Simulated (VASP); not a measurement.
# TaF3 (Pm-3m) in VASP: notebook

TaF3 is run at these levels: PBEsol; tasks: single point, relaxation of cell and atoms.

Everything below comes from runs of VASP 6.6.1. Logs are shortened: lines on timing, memory, paths and dates and some standing lists are left out, and cuts for length are marked.

### Step 1. The cell of the first run

Symmetry: Pm-3m, No. 221, cubic system. Conventional cell: a = 4.076 Å, b = 4.076 Å, c = 4.076 Å, α = 90.00°, β = 90.00°, γ = 90.00°. Within 2.7 Å of Ta (site symmetry m-3m) lie 6 F at 2.04 Å. F (site symmetry 4/mmm) has 2 Ta at 2.04 Å within 2.7 Å.

### Step 2. Single point, PBEsol

Contents of INCAR:

```
PREC = Accurate
ENCUT = 520
EDIFF = 1E-7
ISMEAR = 0
SIGMA = 0.1
LREAL = False
LASPH = True
NELM = 100
ALGO = Normal
ISIF = 2
LWAVE = False
LCHARG = False
GGA = PS
NBANDS = 24
```

Contents of KPOINTS:

```
Automatic mesh
0
Gamma
  10 10 10
```

Contents of POSCAR:

```
TaF3
1.0
    4.0755138905      0.0000000000      0.0000000000
    0.0000000000      4.0755138905      0.0000000000
    0.0000000000      0.0000000000      4.0755138905
Ta F
1 3
Direct
    0.0000000000      0.0000000000      0.0000000000
    0.5000000000      0.0000000000      0.0000000000
    0.0000000000      0.5000000000      0.0000000000
    0.0000000000      0.0000000000      0.5000000000
```

Potentials or basis: VASP PAW PBE potentials, release 64 (Ta_pv, F).

The run is started by

```
cat potpaw_PBE.64/Ta_pv/POTCAR potpaw_PBE.64/F/POTCAR > POTCAR
mpirun -np 1 vasp_std > vasp.out
```

OUTCAR:

```text
PREC = Accurate
   ENCUT = 520
   EDIFF = 1E-7
   ISMEAR = 0
   LREAL = False
   LASPH = True
   NELM = 100
   ISIF = 2
   GGA = PS

 ion  position               nearest neighbor table
   1  0.000  0.000  0.000-   2 2.04   3 2.04   4 2.04   4 2.04   3 2.04   2 2.04
   2  0.500  0.000  0.000-   1 2.04   1 2.04
   3  0.000  0.500  0.000-   1 2.04   1 2.04
   4  0.000  0.000  0.500-   1 2.04   1 2.04

  LATTYP: Found a simple cubic cell.
 ALAT       =     4.0755138905

  Lattice vectors:

 A1 = (   4.0755138905,   0.0000000000,   0.0000000000)
 A2 = (   0.0000000000,   4.0755138905,   0.0000000000)
 A3 = (   0.0000000000,   0.0000000000,   4.0755138905)

Analysis of symmetry for initial positions (statically):
=====================================================================
 Subroutine PRICEL returns:
 Original cell was already a primitive cell.

 Routine SETGRP: Setting up the symmetry group for a
 simple cubic supercell.

 Subroutine GETGRP returns: Found 48 space group operations
 (whereof 48 operations were pure point group operations)
 out of a pool of 48 trial point group operations.

The static configuration has the point symmetry O_h .

Analysis of symmetry for dynamics (positions and initial velocities):
=====================================================================
 Subroutine PRICEL returns:
 Original cell was already a primitive cell.

 Routine SETGRP: Setting up the symmetry group for a
 simple cubic supercell.

 Subroutine GETGRP returns: Found 48 space group operations
 (whereof 48 operations were pure point group operations)
 out of a pool of 48 trial point group operations.

The dynamic configuration has the point symmetry O_h .

 Subroutine INISYM returns: Found 48 space group operations
 (whereof 48 operations are pure point group operations),
 and found     1 'primitive' translations

----------------------------------------------------------------------------------------

                                     Primitive cell

  volume of cell :      67.6935

  direct lattice vectors                    reciprocal lattice vectors
     4.075513890  0.000000000  0.000000000     0.245367830  0.000000000  0.000000000
     0.000000000  4.075513890  0.000000000     0.000000000  0.245367830  0.000000000
     0.000000000  0.000000000  4.075513890     0.000000000  0.000000000  0.245367830

  length of vectors
     4.075513890  4.075513890  4.075513890     0.245367830  0.245367830  0.245367830

  position of ions in fractional coordinates (direct lattice)
     0.000000000  0.000000000  0.000000000
     0.500000000  0.000000000  0.000000000
     0.000000000  0.500000000  0.000000000
     0.000000000  0.000000000  0.500000000

  ion indices of the primitive-cell ions
   primitive index   ion index
                 1           1
                 2           2
                 3           3
                 4           4

----------------------------------------------------------------------------------------

 KPOINTS: Automatic mesh

Automatic generation of k-mesh.
 Grid dimensions read from file:
 generate k-points for:   10   10   10

 Generating k-lattice:

  Cartesian coordinates                     Fractional coordinates (reciprocal lattice)
     0.024536783  0.000000000  0.000000000     0.100000000  0.000000000  0.000000000
     0.000000000  0.024536783  0.000000000     0.000000000  0.100000000  0.000000000
     0.000000000  0.000000000  0.024536783     0.000000000  0.000000000  0.100000000

  Length of vectors
     0.024536783  0.024536783  0.024536783

  Shift w.r.t. Gamma in fractional coordinates (k-lattice)
     0.000000000  0.000000000  0.000000000

 Subroutine IBZKPT returns following result:
 ===========================================

 Found     56 irreducible k-points:

 Following reciprocal coordinates:
            Coordinates               Weight
  0.000000  0.000000  0.000000      1.000000
  0.100000  0.000000  0.000000      6.000000
  0.200000  0.000000  0.000000      6.000000
  0.300000  0.000000  0.000000      6.000000
  0.400000  0.000000  0.000000      6.000000
  0.500000  0.000000  0.000000      3.000000
[... 16 lines left out ...]
  0.200000  0.100000  0.100000     24.000000
  0.300000  0.100000  0.100000     24.000000
 [... further k-points ...]
   k-points           NKPTS =     56   k-points in BZ     NKDIM =     56   number of bands    NBANDS=     24
   number of dos      NEDOS =    301   number of ions     NIONS =      4
   total plane-waves  NPLWV =  27000
   dimension x,y,z NGX =    30 NGY =   30 NGZ =   30
   dimension x,y,z NGXF=    60 NGYF=   60 NGZF=   60
   ions per type =               1   3
   NGX,Y,Z   is equivalent  to a cutoff of  12.24, 12.24, 12.24 a.u.
   NGXF,Y,Z  is equivalent  to a cutoff of  24.47, 24.47, 24.47 a.u.
 SYSTEM =  unknown system
   PREC   = accura    normal or accurate (medium, high low for compatibility)
   ISTART =      0    job   : 0-new  1-cont  2-samecut
   ICHARG =      2    charge: 1-file 2-atom 10-const
   ISPIN  =      1    spin polarized calculation?
   LNONCOLLINEAR =      F non collinear calculations
   LSORBIT =      F    spin-orbit coupling
   LASPH  =      T    aspherical Exc in radial PAW
   ENCUT  =  520.0 eV  38.22 Ry    6.18 a.u.   7.58  7.58  7.58*2*pi/ulx,y,z
   NELM   =    100;   NELMIN=  2; NELMDL= -5     # of ELM steps
   EDIFF  = 0.1E-06   stopping-criterion for ELM
   LREAL  =      F    real-space projection
   EDIFFG = 0.1E-05   stopping-criterion for IOM
   NSW    =      0    number of steps for IOM
   IBRION =     -1    ionic relax: 0-MD 1-quasi-New 2-CG
   NFREE  =      0    steps in history (QN), initial steepest desc. (CG)
   ISIF   =      2    stress and relaxation
   ISYM   =      2    0-nonsym 1-usesym 2-fastsym
   POTIM  = 0.5000    time-step for ionic-motion
   TEBEG  =    0.0;   TEEND  =   0.0 temperature during run
   PSTRESS=    0.0 pullay stress
   NELECT =      32.0000    total number of electrons
   NUPDOWN=      -1.0000    fix difference up-down
   EMIN   =  10.00;   EMAX   =-10.00  energy-range for DOS
   EFERMI =   0.00;   METHOD = LEGACY
   ISMEAR =     0;   SIGMA  =   0.10  broadening in eV -4-tet -1-fermi 0-gaus
   EFERMI_NEDOS =   21; number of points for ismear=-14 and -15
   IALGO  =     38    algorithm
   IMIX   =      4    mixing-type and parameters
     AMIX     =   0.40;   BMIX     =  1.00
     AMIX_MAG =   1.60;   BMIX_MAG =  1.00
  volume/ion in A,a.u.               =      16.92       114.20
  Fermi-wavevector in a.u.,A,eV,Ry     =   1.275290  2.409950 22.128050  1.626366
  Thomas-Fermi vector in A             =   2.408011
   LORBIT       =      0    0 simple, 1 ext, 2 COOP (PROOUT), +10 PAW based schemes
   GGA     = PS    functional components
   LHFCALC =     F    Hartree Fock is set to
   AEXX    =    0.0000 exact exchange contribution
   IVDW    =     0    specifies the selected vdW correction
   LEPSILON=     F    determine dielectric tensor
   LRPA    =     F    only Hartree local field effects (RPA)
 non-spin polarized calculation
 Gauss-broadening in eV      SIGMA  =   0.10
  energy-cutoff  :      520.00
  volume of cell :       67.69
 maximum number of plane-waves:      1856
   NGX = 15   NGY = 15   NGZ = 15

 number of electron      31.9999970 magnetization

 Free energy of the ion-electron system (eV)
  ---------------------------------------------------
  ext. energy  EPLUGINS =         0.00000000
  ---------------------------------------------------
  free energy    TOTEN  =       -27.89936713 eV

  energy without entropy =      -27.88258155  energy(sigma->0) =      -27.89097434

 E-fermi :   3.4613     XC(G=0):  -8.5471

 val. band max:        3.4367923542   @ k =   0.3000   0.3000   0.1000
 cond. band min:       3.4724279505   @ k =   0.4000   0.3000   0.1000
 fundamental gap:      0.0356355963
 Fermi energy:         3.4613238230

 k-point     1 :       0.0000    0.0000    0.0000
  band No.  band energies     occupation
      1     -33.3987      2.00000
      2     -33.3987      2.00000
      3     -33.3987      2.00000
      4     -24.3152      2.00000
      5     -24.0133      2.00000
      6     -24.0133      2.00000
[... 16 lines left out ...]
     23      12.2931      0.00000
     24      12.2931      0.00000

 k-point     2 :       0.1000    0.0000    0.0000
  band No.  band energies     occupation
      1     -33.4178      2.00000
      2     -33.3984      2.00000
      3     -33.3984      2.00000
      4     -24.2894      2.00000
      5     -24.0129      2.00000
      6     -23.9688      2.00000
[... 16 lines left out ...]
     23      11.8317      0.00000
     24      12.3675      0.00000

 k-point     3 :       0.2000    0.0000    0.0000
  band No.  band energies     occupation
      1     -33.4671      2.00000
      2     -33.3977      2.00000
      3     -33.3977      2.00000
      4     -24.2480      2.00000
      5     -24.0116      2.00000
      6     -23.8245      2.00000
[... 16 lines left out ...]
     23      11.9715      0.00000
     24      12.5715      0.00000

 k-point     4 :       0.3000    0.0000    0.0000
  band No.  band energies     occupation
      1     -33.5265      2.00000
      2     -33.3968      2.00000
      3     -33.3968      2.00000
      4     -24.2240      2.00000
      5     -24.0100      2.00000
      6     -23.6137      2.00000
[... 16 lines left out ...]
     23      12.3489      0.00000
     24      12.8457      0.00000

 k-point     5 :       0.4000    0.0000    0.0000
  band No.  band energies     occupation
      1     -33.5734      2.00000
      2     -33.3960      2.00000
      3     -33.3960      2.00000
      4     -24.2131      2.00000
      5     -24.0090      2.00000
      6     -23.4297      2.00000
[... 16 lines left out ...]
     23      12.8041      0.00000
     24      13.0894      0.00000

 k-point     6 :       0.5000    0.0000    0.0000
  band No.  band energies     occupation
      1     -33.5911      2.00000
      2     -33.3957      2.00000
      3     -33.3957      2.00000
      4     -24.2098      2.00000
      5     -24.0090      2.00000
      6     -23.3572      2.00000
[... 16 lines left out ...]
     23      13.0348      0.00000
     24      13.1884      0.00000
[... 379 lines left out ...]
 k-point    21 :       0.5000    0.5000    0.0000
  band No.  band energies     occupation
      1     -33.5877      2.00000
      2     -33.5877      2.00000
      3     -33.3927      2.00000
      4     -24.1043      2.00000
      5     -23.3519      2.00000
      6     -23.3519      2.00000
[... 16 lines left out ...]
     23       9.5531      0.00000
     24      10.2555      0.00000

 k-point    22 :       0.1000    0.1000    0.1000
  band No.  band energies     occupation
      1     -33.4175      2.00000
      2     -33.4171      2.00000
      3     -33.4171      2.00000
      4     -24.2271      2.00000
      5     -23.9516      2.00000
      6     -23.9516      2.00000
[... 16 lines left out ...]
     23      11.3281      0.00000
     24      11.3281      0.00000

 k-point    23 :       0.2000    0.1000    0.1000
  band No.  band energies     occupation
      1     -33.4665      2.00000
      2     -33.4166      2.00000
      3     -33.4164      2.00000
      4     -24.1739      2.00000
      5     -23.9504      2.00000
      6     -23.8193      2.00000
[... 16 lines left out ...]
     23      11.1468      0.00000
     24      11.5518      0.00000

 k-point    24 :       0.3000    0.1000    0.1000
  band No.  band energies     occupation
      1     -33.5259      2.00000
      2     -33.4157      2.00000
      3     -33.4154      2.00000
      4     -24.1458      2.00000
      5     -23.9489      2.00000
      6     -23.6124      2.00000
[... 16 lines left out ...]
     23      11.4875      0.00000
     24      11.9224      0.00000

 [... further k-points ...]
[... 5 lines left out ...]
  --------------------------------------------------------------------------------------
  -------------------------------------------------------------------------------------
  Total        0.0504446      0.0504446      0.0504446      0.0000000      0.0000000      0.0000000
  in kB        1.1939285      1.1939285      1.1939285      0.0000000      0.0000000      0.0000000
  external PRESSURE =       1.1939285 kB  Pullay stress =       0.0000000 kB

 VOLUME and BASIS-vectors are now :
 -----------------------------------------------------------------------------
  energy-cutoff  :      520.00
  volume of cell :       67.69
      direct lattice vectors                 reciprocal lattice vectors
     4.075513890  0.000000000  0.000000000     0.245367830  0.000000000  0.000000000
     0.000000000  4.075513890  0.000000000     0.000000000  0.245367830  0.000000000
     0.000000000  0.000000000  4.075513890     0.000000000  0.000000000  0.245367830

 POSITION                                       TOTAL-FORCE (eV/Angst)
 -----------------------------------------------------------------------------------
      0.00000      0.00000      0.00000         0.000000      0.000000      0.000000
      2.03776      0.00000      0.00000         0.000000      0.000000      0.000000
      0.00000      2.03776      0.00000         0.000000      0.000000      0.000000
      0.00000      0.00000      2.03776         0.000000      0.000000      0.000000
 -----------------------------------------------------------------------------------
    total drift:                                0.000000      0.000000      0.000000

  FREE ENERGIE OF THE ION-ELECTRON SYSTEM (eV)
  ---------------------------------------------------
  free  energy   TOTEN  =       -27.8993671267 eV

  energy  without entropy=      -27.8825815467  energy(sigma->0) =      -27.89097434
```

Run time: 49 s. Hardware: 1 thread of AMD EPYC 7R13 (Zen 3), shared host; peak memory 0.18 GiB.

What came out:

```yaml
Free_energy: -27.8994 eV
Pressure: 0.1 GPa
Band_gap_on_the_k_mesh: zero (band 16 reaches 4.88 eV, above the bottom of band 17 at 2.48 eV)
```

Caveat: the PAW data sets were made with another functional, which shifts forces and pressure a little; spin-orbit coupling is left out, which moves the levels of the heavy elements.

### Step 3. Relaxation of cell and atoms, PBEsol

This run uses another cell than the first one, of 16.89 Å³/atom, 0.998 times its volume.

Contents of INCAR:

```
PREC = Accurate ; ENCUT = 600
EDIFF = 1E-6 ; ISMEAR = 0
SIGMA = 0.1 ; LREAL = F
LASPH = T ; NELM = 100
ALGO = Normal ; ISIF = 3
LWAVE = F ; LCHARG = F
GGA = PS ; IBRION = 2
NSW = 100 ; EDIFFG = -0.005
```

Contents of KPOINTS:

```
regular mesh
0
Gamma
  10 10 10
```

Contents of POSCAR:

```
TaF3
1.0
    4.0724615403      0.0000000000      0.0000000000
    0.0000000000      4.0724615403      0.0000000000
    0.0000000000      0.0000000000      4.0724615403
Ta F
1 3
Direct
    0.0000000000      0.0000000000      0.0000000000
    0.5000000000      0.0000000000      0.0000000000
    0.0000000000      0.5000000000      0.0000000000
    0.0000000000      0.0000000000      0.5000000000
```

Potentials or basis: VASP PAW PBE potentials, release 64 (Ta_pv, F).

The run is started by

```
cat potpaw_PBE.64/Ta_pv/POTCAR potpaw_PBE.64/F/POTCAR > POTCAR
mpirun -np 1 vasp_std > vasp.out
```

Run time: 2.4 min. Hardware: 1 thread of AMD EPYC 7R13 (Zen 3), shared host; peak memory 0.24 GiB.

Results (log left out):

| Item | Value |
| --- | --- |
| Free energy | -27.9055 eV |
| Relaxed volume | 16.93 Å³/atom |
| Relaxed cell | a = 4.076 Å, b = 4.076 Å, c = 4.076 Å, α = 90.00°, β = 90.00°, γ = 90.00° |
| Space group after relaxing (to 0.05 Å) | Pm-3m (No. 221) |
| Energy gained by relaxing | 0.0 meV/atom |
| Ionic steps | 3 |
| Pressure after relaxing | 0.0 GPa |
| Band gap on the k mesh | zero (band 16 reaches 4.87 eV, above the bottom of band 17 at 2.47 eV) |

Step by step:
```tsv
step	energy change (eV)	largest force (eV/Å)	pressure (GPa)	volume (Å³)
1	0.0000	0.0000	0.32	67.54
2	-0.0001	0.0000	-0.25	67.87
3	-0.0002	0.0000	0.01	67.73
```

Final structure:
```
Ta F
1.0
     4.07617    0.00000    0.00000
     0.00000    4.07617    0.00000
     0.00000    0.00000    4.07617
Ta F
1 3
Cartesian
  0.0000 0.0000 0.0000
  2.0381 0.0000 0.0000
  0.0000 2.0381 0.0000
  0.0000 0.0000 2.0381
```

Levels at points of the mesh, in eV from the Fermi level:
```
           k point  band 14  band 15  band 16  band 17  band 18  band 19
(0.00, 0.00, 0.00)    -8.24    -8.24    -0.98    -0.98    -0.98    -0.12
(0.50, 0.00, 0.00)    -8.26    -8.26    -0.92     0.30     0.30     1.84
(0.50, 0.50, 0.00)    -8.56    -7.69     0.37     0.37     1.26     2.41
(0.50, 0.50, 0.50)    -7.69    -7.69     1.42     1.42     1.42     4.53
```

Caveat: the PAW data sets were made with another functional, which shifts forces and pressure a little; spin-orbit coupling is left out, which moves the levels of the heavy elements.

### Step 4. Single point, PBEsol

This run uses another cell than the first one, of 14.84 Å³/atom, 0.877 times its volume.

Contents of INCAR:

```
SYSTEM = TaF3
PREC     = Accurate       ! precision mode
ENCUT    = 520            ! plane-wave cutoff, eV
EDIFF    = 1E-6           ! SCF threshold, eV
ISMEAR   = 0              ! smearing method
SIGMA    = 0.1            ! smearing width, eV
LREAL    = .FALSE.        ! projectors in reciprocal space
LASPH    = .TRUE.         ! aspherical terms in the spheres
NELM     = 100            ! most SCF steps
ALGO     = Normal         ! electronic algorithm
ISIF     = 2              ! what is computed and relaxed
LWAVE    = .FALSE.        ! write WAVECAR
LCHARG   = .FALSE.        ! write CHGCAR
GGA      = PS             ! functional
NBANDS   = 24             ! bands
```

Contents of KPOINTS:

```
regular mesh
0
G
  6 6 6
  0 0 0
```

Contents of POSCAR:

```
TaF3
1.0
    3.9012000000      0.0000000000      0.0000000000
    0.0000000000      3.9012000000      0.0000000000
    0.0000000000      0.0000000000      3.9012000000
Ta F
1 3
Direct
    0.0000000000      0.0000000000      0.0000000000
    0.5000000000      0.0000000000      0.0000000000
    0.0000000000      0.5000000000      0.0000000000
    0.0000000000      0.0000000000      0.5000000000
```

The run is started by

```
cat potpaw_PBE.64/Ta_pv/POTCAR potpaw_PBE.64/F/POTCAR > POTCAR
mpirun -np 1 vasp_std > vasp.out
```

Wall time 18 s (1 thread of AMD EPYC 7R13 (Zen 3), shared host); peak memory 0.15 GiB.

The run converged. Its results:

* Free energy: -27.3988 eV
* Pressure: 20.8 GPa
* Band gap on the k mesh: zero (band 16 reaches 6.58 eV, above the bottom of band 17 at 3.51 eV)

Levels at points of the mesh, in eV from the Fermi level:
| k point | band 14 | band 15 | band 16 | band 17 | band 18 | band 19 |
| --- | --- | --- | --- | --- | --- | --- |
| (0.00, 0.00, 0.00) | -9.17 | -9.17 | -1.31 | -1.31 | -1.31 | -0.51 |
| (0.50, 0.00, 0.00) | -9.18 | -9.18 | -1.22 | 0.34 | 0.34 | 2.20 |
| (0.50, 0.50, 0.00) | -9.59 | -8.54 | 0.44 | 0.44 | 1.49 | 3.24 |
| (0.50, 0.50, 0.50) | -8.53 | -8.53 | 1.77 | 1.77 | 1.77 | 3.67 |

Caveat: the PAW data sets were made with another functional, which shifts forces and pressure a little; spin-orbit coupling is left out, which moves the levels of the heavy elements.

### Step 5. The runs side by side

| task | cell | k mesh | cutoff (eV) | gap on the mesh (eV) | pressure (GPa) |
| --- | --- | --- | --- | --- | --- |
| single point | a = 4.076 Å, 4 atoms | 10 × 10 × 10 | 520 | none | 0.1 |
| relaxation of cell and atoms | relaxed from a = 4.072 Å, 4 atoms | 10 × 10 × 10 | 600 | none | 0.0 |
| single point | a = 3.901 Å, 4 atoms | 6 × 6 × 6 | 520 | none | 20.8 |

Alike in all rows: level PBEsol; potentials or basis VASP PAW PBE potentials, release 64 (Ta_pv, F); no spin polarisation; smearing gaussian 0.1 eV.

Caveats: the PAW data sets were made with another functional, which shifts forces and pressure a little; spin-orbit coupling is left out, which moves the levels of the heavy elements.

Absolute energies hang on the potentials; compare differences alone.
